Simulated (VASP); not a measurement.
# Cu3Pd in VASP: further runs, part 2 of 2

VASP 6.6.1.

## 3. Single point, PBEsol

Input file INCAR:

```
SYSTEM = Cu3Pd
ALGO = Fast
EDIFF = 1E-7
ENCUT = 520
GGA = PS
ISIF = 2
ISMEAR = -1
LASPH = .True.
LCHARG = .False.
LREAL = .False.
LWAVE = .False.
NBANDS = 30
NELM = 80
PREC = Accurate
SIGMA = 0.15
```

Input file KPOINTS:

```
k-points
0
Gamma
  12 12 12
  0 0 0
```

Input file POSCAR:

```
Cu3Pd
1.0
    3.6550001530      0.0000000000      0.0000000000
    0.0000000000      3.6550001530      0.0000000000
    0.0000000000      0.0000000000      3.6548490957
Cu Pd
3 1
Direct
    0.0000000000      0.5000000000      0.5000000000
    0.5000000000      0.0000000000      0.5000000000
    0.5000000000      0.5000000000      0.0000000000
    0.0000000000      0.0000000000      0.0000000000
```

Potentials or basis: VASP PAW PBE potentials, release 64 (Cu, Pd).

Started as:

```bash
$ cat potpaw_PBE.64/Cu/POTCAR potpaw_PBE.64/Pd/POTCAR > POTCAR
$ mpirun -np 1 vasp_std > vasp.out
```

OUTCAR:

```text
SYSTEM = Cu3Pd
   EDIFF = 1E-7
   ENCUT = 520
   GGA = PS
   ISIF = 2
   ISMEAR = -1
   LASPH = .True.
   LREAL = .False.
   NELM = 80
   PREC = Accurate

 ion  position               nearest neighbor table
   1  0.000  0.500  0.500-   3 2.58   4 2.58   3 2.58   4 2.58   4 2.58   4 2.58   3 2.58   3 2.58
                             2 2.58   2 2.58   2 2.58   2 2.58
   2  0.500  0.000  0.500-   3 2.58   4 2.58   3 2.58   4 2.58   3 2.58   3 2.58   4 2.58   4 2.58
                             1 2.58   1 2.58   1 2.58   1 2.58
[... 998 lines left out ...]
  Direction    XX          YY          ZZ          XY          YZ          ZX
  --------------------------------------------------------------------------------------
  -------------------------------------------------------------------------------------
  Total        0.1294577      0.1294577      0.1302916      0.0000000      0.0000000      0.0000000
  in kB        4.2480964      4.2480964      4.2754592      0.0000000      0.0000000      0.0000000
  external PRESSURE =       4.2572173 kB  Pullay stress =       0.0000000 kB

 VOLUME and BASIS-vectors are now :
 -----------------------------------------------------------------------------
  energy-cutoff  :      520.00
  volume of cell :       48.83
      direct lattice vectors                 reciprocal lattice vectors
     3.655000153  0.000000000  0.000000000     0.273597800  0.000000000  0.000000000
     0.000000000  3.655000153  0.000000000     0.000000000  0.273597800  0.000000000
     0.000000000  0.000000000  3.654849096     0.000000000  0.000000000  0.273609108

 POSITION                                       TOTAL-FORCE (eV/Angst)
 -----------------------------------------------------------------------------------
      0.00000      1.82750      1.82742         0.000000      0.000000      0.000000
      1.82750      0.00000      1.82742         0.000000      0.000000      0.000000
      1.82750      1.82750      0.00000         0.000000      0.000000      0.000000
      0.00000      0.00000      0.00000         0.000000      0.000000      0.000000
 -----------------------------------------------------------------------------------
    total drift:                                0.000000      0.000000      0.000000

  FREE ENERGIE OF THE ION-ELECTRON SYSTEM (eV)
  ---------------------------------------------------
  free  energy   TOTEN  =       -19.3338545794 eV

  energy  without entropy=      -19.2240809517  energy(sigma->0) =      -19.27896777
```

OSZICAR:

```text
N       E                     dE             d eps       ncg     rms          rms(c)
DAV:   1     0.337642800615E+03    0.33764E+03   -0.18918E+04 12558   0.230E+03
[... 12 lines left out ...]
RMM:  14    -0.193338599625E+02    0.20407E-03   -0.67440E-04 14321   0.323E-01    0.413E-02
RMM:  15    -0.193338553440E+02    0.46185E-05   -0.87649E-05 14766   0.838E-02    0.161E-02
RMM:  16    -0.193338548363E+02    0.50773E-06   -0.42038E-05 14559   0.497E-02    0.103E-02
RMM:  17    -0.193338538834E+02    0.95288E-06   -0.10425E-05 14392   0.423E-02    0.423E-03
RMM:  18    -0.193338543378E+02   -0.45442E-06   -0.57378E-06 16503   0.183E-02    0.846E-03
RMM:  19    -0.193338545125E+02   -0.17473E-06   -0.13432E-06 13924   0.134E-02    0.106E-03
RMM:  20    -0.193338545794E+02   -0.66869E-07   -0.79354E-07 10997   0.520E-03
   1 F= -.19333855E+02 E0= -.19278968E+02  d E =-.109774E+00
```

stdout:

```text
POSCAR found type information on POSCAR CuPd
 POSCAR found :  2 types and       4 ions
 scaLAPACK will be used
 -----------------------------------------------------------------------------
|                                                                             |
|                                                                             |
|     You enforced a specific xc type in the INCAR file but a different       |
|     I HOPE YOU KNOW WHAT YOU ARE DOING!                                     |
|                                                                             |
 -----------------------------------------------------------------------------

 LDA part: xc-table for (Slater+PW92), standard interpolation
 POSCAR, INCAR and KPOINTS ok, starting setup
 FFT: planning ... GRIDC
 FFT: planning ... GRID_SOFT
 FFT: planning ... GRID
 WAVECAR not read
 entering main loop
WARNING in EDDRMM: call to ZHEGV failed, returncode =   6  3     30
WARNING in EDDRMM: call to ZHEGV failed, returncode =   6  3     29
WARNING in EDDRMM: call to ZHEGV failed, returncode =   8  4     29
WARNING in EDDRMM: call to ZHEGV failed, returncode =   6  3     30
```

It took 11 min on 1 thread of AMD EPYC 7R13, shared host; peak memory 0.35 GiB.

Results:

```
Free energy            : -19.3339 eV
Pressure               : 0.4 GPa
Band gap on the k mesh : zero (an odd number of electrons rules out a gap without spin polarisation)
```

Levels at points of the mesh, in eV from the Fermi level:
| k point | band 18 | band 19 | band 20 | band 21 | band 22 | band 23 | band 24 | band 25 | band 26 | band 27 |
| --- | --- | --- | --- | --- | --- | --- | --- | --- | --- | --- |
| (0.00, 0.00, 0.00) | -0.85 | -0.42 | -0.42 | -0.42 | 2.05 | 2.05 | 2.05 | 8.44 | 8.56 | 8.57 |
| (0.50, 0.00, 0.00) | -1.65 | -1.55 | -1.22 | -1.22 | -0.44 | 7.07 | 7.08 | 7.29 | 7.29 | 8.24 |
| (0.50, 0.50, 0.00) | -1.91 | -1.64 | -1.64 | 0.03 | 0.03 | 1.13 | 1.27 | 9.45 | 10.81 | 10.81 |
| (0.00, 0.00, 0.50) | -1.65 | -1.55 | -1.22 | -1.22 | -0.44 | 7.07 | 7.07 | 7.29 | 7.29 | 8.24 |
| (0.50, 0.00, 0.50) | -1.91 | -1.64 | -1.64 | 0.03 | 0.03 | 1.13 | 1.27 | 9.45 | 10.81 | 10.81 |
| (0.50, 0.50, 0.50) | -0.91 | -0.91 | -0.77 | -0.77 | -0.23 | -0.23 | -0.23 | 5.06 | 5.06 | 5.06 |

Caveat: the PAW data sets were made with another functional, which shifts forces and pressure a little.

## 4. Relaxation of cell and atoms, PBEsol

Input file INCAR:

```
  ALGO = Fast
  EDIFF = 1E-7
  EDIFFG = -0.001
  ENCUT = 600
  GGA = PS
  IBRION = 2
  ISIF = 3
  ISMEAR = -1
  LASPH = True
  LCHARG = False
  LREAL = False
  LWAVE = False
  NELM = 100
  NSW = 80
  PREC = Accurate
  SIGMA = 0.15
```

Input file KPOINTS:

```
k-points
0
Gamma
  12 12 12
```

Input file POSCAR:

```
Cu3Pd
1.0
    3.6539116972      0.0000000000      0.0000000000
    0.0000000000      3.6539116972      0.0000000000
    0.0000000000      0.0000000000      3.6535847636
Cu Pd
3 1
Direct
    0.0000000000      0.5000000000      0.5000000000
    0.5000000000      0.0000000000      0.5000000000
    0.5000000000      0.5000000000      0.0000000000
    0.0000000000      0.0000000000      0.0000000000
```

Potentials or basis: VASP PAW PBE potentials, release 64 (Cu, Pd).

Started as:

```bash
$ cat potpaw_PBE.64/Cu/POTCAR potpaw_PBE.64/Pd/POTCAR > POTCAR
$ mpirun -np 1 vasp_std > vasp.out
```

OUTCAR:

```text
EDIFF = 1E-7
   EDIFFG = -0.001
   ENCUT = 600
   GGA = PS
   IBRION = 2
   ISIF = 3
   ISMEAR = -1
   LASPH = True
   LREAL = False
   NELM = 100
   NSW = 80
   PREC = Accurate

 ion  position               nearest neighbor table
   1  0.000  0.500  0.500-   3 2.58   4 2.58   3 2.58   4 2.58   4 2.58   4 2.58   3 2.58   3 2.58
                             2 2.58   2 2.58   2 2.58   2 2.58
   2  0.500  0.000  0.500-   3 2.58   4 2.58   3 2.58   4 2.58   3 2.58   3 2.58   4 2.58   4 2.58
                             1 2.58   1 2.58   1 2.58   1 2.58
   3  0.500  0.500  0.000-   1 2.58   2 2.58   1 2.58   2 2.58   2 2.58   2 2.58   1 2.58   1 2.58
                             4 2.58   4 2.58   4 2.58   4 2.58
   4  0.000  0.000  0.000-   1 2.58   2 2.58   1 2.58   2 2.58   1 2.58   1 2.58   2 2.58   2 2.58
                             3 2.58   3 2.58   3 2.58   3 2.58

  LATTYP: Found a simple tetragonal cell.
 ALAT       =     3.6539116972
 C/A-ratio  =     0.9999105250

  Lattice vectors:

 A1 = (   3.6539116972,   0.0000000000,   0.0000000000)
 A2 = (   0.0000000000,   3.6539116972,   0.0000000000)
 A3 = (   0.0000000000,   0.0000000000,   3.6535847636)

Analysis of symmetry for initial positions (statically):
=====================================================================
 Subroutine PRICEL returns:
 Original cell was already a primitive cell.

 Routine SETGRP: Setting up the symmetry group for a
 simple tetragonal supercell.

 Subroutine GETGRP returns: Found 16 space group operations
 (whereof 16 operations were pure point group operations)
 out of a pool of 16 trial point group operations.

The static configuration has the point symmetry D_4h.

Analysis of symmetry for dynamics (positions and initial velocities):
=====================================================================
 Subroutine PRICEL returns:
 Original cell was already a primitive cell.

 Routine SETGRP: Setting up the symmetry group for a
 simple tetragonal supercell.

 Subroutine GETGRP returns: Found 16 space group operations
 (whereof 16 operations were pure point group operations)
 out of a pool of 16 trial point group operations.

The dynamic configuration has the point symmetry D_4h.

 Subroutine INISYM returns: Found 16 space group operations
 (whereof 16 operations are pure point group operations),
 and found     1 'primitive' translations

----------------------------------------------------------------------------------------

                                     Primitive cell

  volume of cell :      48.7793

  direct lattice vectors                    reciprocal lattice vectors
     3.653911697  0.000000000  0.000000000     0.273679301  0.000000000  0.000000000
     0.000000000  3.653911697  0.000000000     0.000000000  0.273679301  0.000000000
     0.000000000  0.000000000  3.653584764     0.000000000  0.000000000  0.273703791

  length of vectors
     3.653911697  3.653911697  3.653584764     0.273679301  0.273679301  0.273703791

  position of ions in fractional coordinates (direct lattice)
     0.000000000  0.500000000  0.500000000
     0.500000000  0.000000000  0.500000000
     0.500000000  0.500000000  0.000000000
[... 59 lines left out ...]
  0.333333  0.333333  0.000000      4.000000
  0.416667  0.333333  0.000000      8.000000
 [... further k-points ...]
   k-points           NKPTS =    196   k-points in BZ     NKDIM =    196   number of bands    NBANDS=     25
   number of dos      NEDOS =    301   number of ions     NIONS =      4
   total plane-waves  NPLWV =  27000
   dimension x,y,z NGX =    30 NGY =   30 NGZ =   30
   dimension x,y,z NGXF=    60 NGYF=   60 NGZF=   60
   ions per type =               3   1
   NGX,Y,Z   is equivalent  to a cutoff of  13.65, 13.65, 13.65 a.u.
   NGXF,Y,Z  is equivalent  to a cutoff of  27.30, 27.30, 27.30 a.u.
 SYSTEM =  unknown system
   PREC   = accura    normal or accurate (medium, high low for compatibility)
   ISTART =      0    job   : 0-new  1-cont  2-samecut
   ICHARG =      2    charge: 1-file 2-atom 10-const
   ISPIN  =      1    spin polarized calculation?
   LNONCOLLINEAR =      F non collinear calculations
   LSORBIT =      F    spin-orbit coupling
   LASPH  =      T    aspherical Exc in radial PAW
   ENCUT  =  600.0 eV  44.10 Ry    6.64 a.u.   7.30  7.30  7.30*2*pi/ulx,y,z
   NELM   =    100;   NELMIN=  2; NELMDL= -5     # of ELM steps
   EDIFF  = 0.1E-06   stopping-criterion for ELM
   LREAL  =      F    real-space projection
   EDIFFG = -.1E-02   stopping-criterion for IOM
   NSW    =     80    number of steps for IOM
   IBRION =      2    ionic relax: 0-MD 1-quasi-New 2-CG
   NFREE  =      1    steps in history (QN), initial steepest desc. (CG)
   ISIF   =      3    stress and relaxation
   ISYM   =      2    0-nonsym 1-usesym 2-fastsym
   POTIM  = 0.5000    time-step for ionic-motion
   TEBEG  =    0.0;   TEEND  =   0.0 temperature during run
   PSTRESS=    0.0 pullay stress
   NELECT =      43.0000    total number of electrons
   NUPDOWN=      -1.0000    fix difference up-down
   EMIN   =  10.00;   EMAX   =-10.00  energy-range for DOS
   EFERMI =   0.00;   METHOD = LEGACY
   ISMEAR =    -1;   SIGMA  =   0.15  broadening in eV -4-tet -1-fermi 0-gaus
   EFERMI_NEDOS =   21; number of points for ismear=-14 and -15
   IALGO  =     68    algorithm
   IMIX   =      4    mixing-type and parameters
     AMIX     =   0.40;   BMIX     =  1.00
     AMIX_MAG =   1.60;   BMIX_MAG =  1.00
  volume/ion in A,a.u.               =      12.19        82.29
  Fermi-wavevector in a.u.,A,eV,Ry     =   1.569709  2.966320 33.524581  2.463987
  Thomas-Fermi vector in A             =   2.671551
   LORBIT       =      0    0 simple, 1 ext, 2 COOP (PROOUT), +10 PAW based schemes
   GGA     = PS    functional components
   LHFCALC =     F    Hartree Fock is set to
   AEXX    =    0.0000 exact exchange contribution
   IVDW    =     0    specifies the selected vdW correction
   LEPSILON=     F    determine dielectric tensor
   LRPA    =     F    only Hartree local field effects (RPA)
 conjugate gradient relaxation of ions
 non-spin polarized calculation
 RMM-DIIS sequential band-by-band and
  energy-cutoff  :      600.00
  volume of cell :       48.78
 maximum number of plane-waves:      1654
 NGX is ok and might be reduce to    30
   NGX = 15   NGY = 15   NGZ = 15

--------------------------------------- Ionic step        1  -------------------------------------------

 number of electron      42.9999988 magnetization

 Free energy of the ion-electron system (eV)
  ---------------------------------------------------
  ext. energy  EPLUGINS =         0.00000000
  ---------------------------------------------------
  free energy    TOTEN  =       -19.33424130 eV

  energy without entropy =      -19.22456392  energy(sigma->0) =      -19.27940261

------------------------ aborting loop because EDIFF is reached ----------------------------------------

  FORCE on cell =-STRESS in cart. coord.  units (eV):
  Direction    XX          YY          ZZ          XY          YZ          ZX
  --------------------------------------------------------------------------------------
  -------------------------------------------------------------------------------------
  Total        0.1304711      0.1304711      0.1321691      0.0000000     -0.0000000      0.0000000
  in kB        4.2853815      4.2853815      4.3411556      0.0000000     -0.0000000      0.0000000
  external PRESSURE =       4.3039729 kB  Pullay stress =       0.0000000 kB
[... 177 lines left out ...]
--------------------------------------- Ionic step        6  -------------------------------------------

 number of electron      42.9999991 magnetization

 Free energy of the ion-electron system (eV)
  ---------------------------------------------------
  ext. energy  EPLUGINS =         0.00000000
  ---------------------------------------------------
  free energy    TOTEN  =       -19.33456770 eV

  energy without entropy =      -19.22461439  energy(sigma->0) =      -19.27959105

 E-fermi :   8.2590     XC(G=0): -13.1842

 val. band max:        8.2508363802   @ k =   0.5000   0.2500   0.5000
 cond. band min:       8.2781382739   @ k =   0.5000   0.5000   0.1667
 fundamental gap:      0.0273018937
 Fermi energy:         8.2589542255

 k-point     1 :       0.0000    0.0000    0.0000
  band No.  band energies     occupation
      1      -0.5777      2.00000
      2       2.9409      2.00000
      3       2.9409      2.00000
      4       3.7049      2.00000
      5       3.7049      2.00000
      6       3.7049      2.00000
[... 661 lines left out ...]
     24      11.5467      0.00000
     25      16.1121      0.00000

 [... further k-points ...]

------------------------ aborting loop because EDIFF is reached ----------------------------------------

  FORCE on cell =-STRESS in cart. coord.  units (eV):
  Direction    XX          YY          ZZ          XY          YZ          ZX
  --------------------------------------------------------------------------------------
  -------------------------------------------------------------------------------------
  Total        0.0010904      0.0010904      0.0020055      0.0000000     -0.0000000      0.0000000
  in kB        0.0357044      0.0357044      0.0656703      0.0000000     -0.0000000      0.0000000
  external PRESSURE =       0.0456930 kB  Pullay stress =       0.0000000 kB
[... 19 lines left out ...]
  FREE ENERGIE OF THE ION-ELECTRON SYSTEM (eV)
  ---------------------------------------------------
  free  energy   TOTEN  =       -19.3345677008 eV

  energy  without entropy=      -19.2246143895  energy(sigma->0) =      -19.27959105

 reached required accuracy - stopping structural energy minimisation
```

OSZICAR:

```text
N       E                     dE             d eps       ncg     rms          rms(c)
DAV:   1     0.349136518693E+03    0.34914E+03   -0.21566E+04 10104   0.308E+03
[... 64 lines left out ...]
DAV:   1    -0.193347472445E+02   -0.17390E-03   -0.28826E-03 10219   0.110E+00    0.111E-01
RMM:   2    -0.193346164146E+02    0.13083E-03   -0.13960E-03  9839   0.639E-01    0.517E-02
RMM:   3    -0.193345809949E+02    0.35420E-04   -0.38824E-04  9938   0.341E-01    0.328E-02
RMM:   4    -0.193345700023E+02    0.10993E-04   -0.41357E-05 10405   0.715E-02    0.124E-02
RMM:   5    -0.193345681524E+02    0.18498E-05   -0.95414E-06  9928   0.487E-02    0.867E-03
RMM:   6    -0.193345678106E+02    0.34180E-06   -0.70650E-06 10103   0.341E-02    0.327E-03
RMM:   7    -0.193345676878E+02    0.12282E-06   -0.15189E-06  9787   0.197E-02    0.582E-04
RMM:   8    -0.193345677008E+02   -0.13011E-07   -0.46313E-07  7029   0.669E-03
   6 F= -.19334568E+02 E0= -.19279591E+02  d E =0.555641E-05
```

CONTCAR:

```text
Cu3Pd
   1.00000000000000
     3.6576089682377457    0.0000000000000000    0.0000000000000000
     0.0000000000000000    3.6576089682377457    0.0000000000000000
     0.0000000000000000    0.0000000000000000    3.6574037625472742
  Cu              Pd
     3     1
Direct
     1.0000000000000000    0.5000000000000000    0.5000000000000000
     0.5000000000000000    1.0000000000000000    0.5000000000000000
     0.5000000000000000    0.5000000000000000    0.0000000000000000
     1.0000000000000000    1.0000000000000000    0.0000000000000000

  0.00000000E+00  0.00000000E+00  0.00000000E+00
  0.00000000E+00  0.00000000E+00  0.00000000E+00
  0.00000000E+00  0.00000000E+00  0.00000000E+00
  0.00000000E+00  0.00000000E+00  0.00000000E+00
```

Run time: 35 min. Hardware: 1 thread of AMD EPYC 7R13, shared host; peak memory 0.39 GiB.

What came out:

| Quantity | Value |
| --- | --- |
| Free energy | -19.3346 eV |
| Relaxed volume | 12.23 Å³/atom |
| Relaxed cell | a = 3.658 Å, b = 3.658 Å, c = 3.657 Å, α = 90.00°, β = 90.00°, γ = 90.00° |
| Space group after relaxing (to 0.1 Å) | Pm-3m (No. 221) |
| Energy gained by relaxing | 0.1 meV/atom |
| Ionic steps | 6 |
| Pressure after relaxing | 0.0 GPa |
| Band gap on the k mesh | zero (an odd number of electrons rules out a gap without spin polarisation) |

The path:
```tsv
step	energy change (eV)	largest force (eV/Å)	pressure (GPa)	volume (Å³)
1	0.0000	0.0000	0.43	48.78
2	-0.0003	0.0000	-0.27	49.01
3	-0.0003	0.0000	-0.04	48.96
4	-0.0003	0.0000	0.02	48.95
5	-0.0003	0.0000	-0.04	48.95
6	-0.0003	0.0000	0.00	48.93
```

Final structure:
```xyz
4
Lattice="3.6576 0.0000 0.0000 0.0000 3.6576 0.0000 0.0000 0.0000 3.6574" Properties=species:S:1:pos:R:3 pbc="T T T"
Cu    3.6576    1.8288    1.8287
Cu    1.8288    3.6576    1.8287
Cu    1.8288    1.8288    0.0000
Pd    3.6576    3.6576    0.0000
```

Levels at points of the mesh, in eV from the Fermi level:
```tsv
k point	band 19	band 20	band 21	band 22	band 23	band 24	band 25
(0.00, 0.00, 0.00)	-0.42	-0.42	-0.42	2.05	2.05	2.05	8.42
(0.50, 0.00, 0.00)	-1.55	-1.22	-1.22	-0.44	7.07	7.07	7.28
(0.50, 0.50, 0.00)	-1.64	-1.64	0.03	0.03	1.13	1.26	9.44
(0.00, 0.00, 0.50)	-1.55	-1.22	-1.22	-0.44	7.07	7.07	7.28
(0.50, 0.00, 0.50)	-1.64	-1.64	0.03	0.03	1.13	1.26	9.44
(0.50, 0.50, 0.50)	-0.90	-0.77	-0.77	-0.23	-0.23	-0.23	5.05
```

Caveat: the PAW data sets were made with another functional, which shifts forces and pressure a little.

## 5. The runs side by side

| task | cell | cutoff (eV) | smearing | gap on the mesh (eV) | pressure (GPa) |
| --- | --- | --- | --- | --- | --- |
| single point | a = 3.654 Å, 4 atoms | 520 | gaussian 0.1 eV | none | 0.5 |
| single point | a = 3.655 Å, 4 atoms | 520 | fermi-dirac 0.15 eV | none | 0.4 |
| relaxation of cell and atoms | relaxed from a = 3.654 Å, 4 atoms | 600 | fermi-dirac 0.15 eV | none | 0.0 |

Alike in all rows: level PBEsol; potentials or basis VASP PAW PBE potentials, release 64 (Cu, Pd); no spin polarisation; k mesh 12 × 12 × 12.

Caveats: the PAW data sets were made with another functional, which shifts forces and pressure a little.

Total energies depend on the potentials used, so only differences within one code and one set of settings carry meaning.

The gap in the log of VASP goes by the Fermi energy; the results here count the filled bands.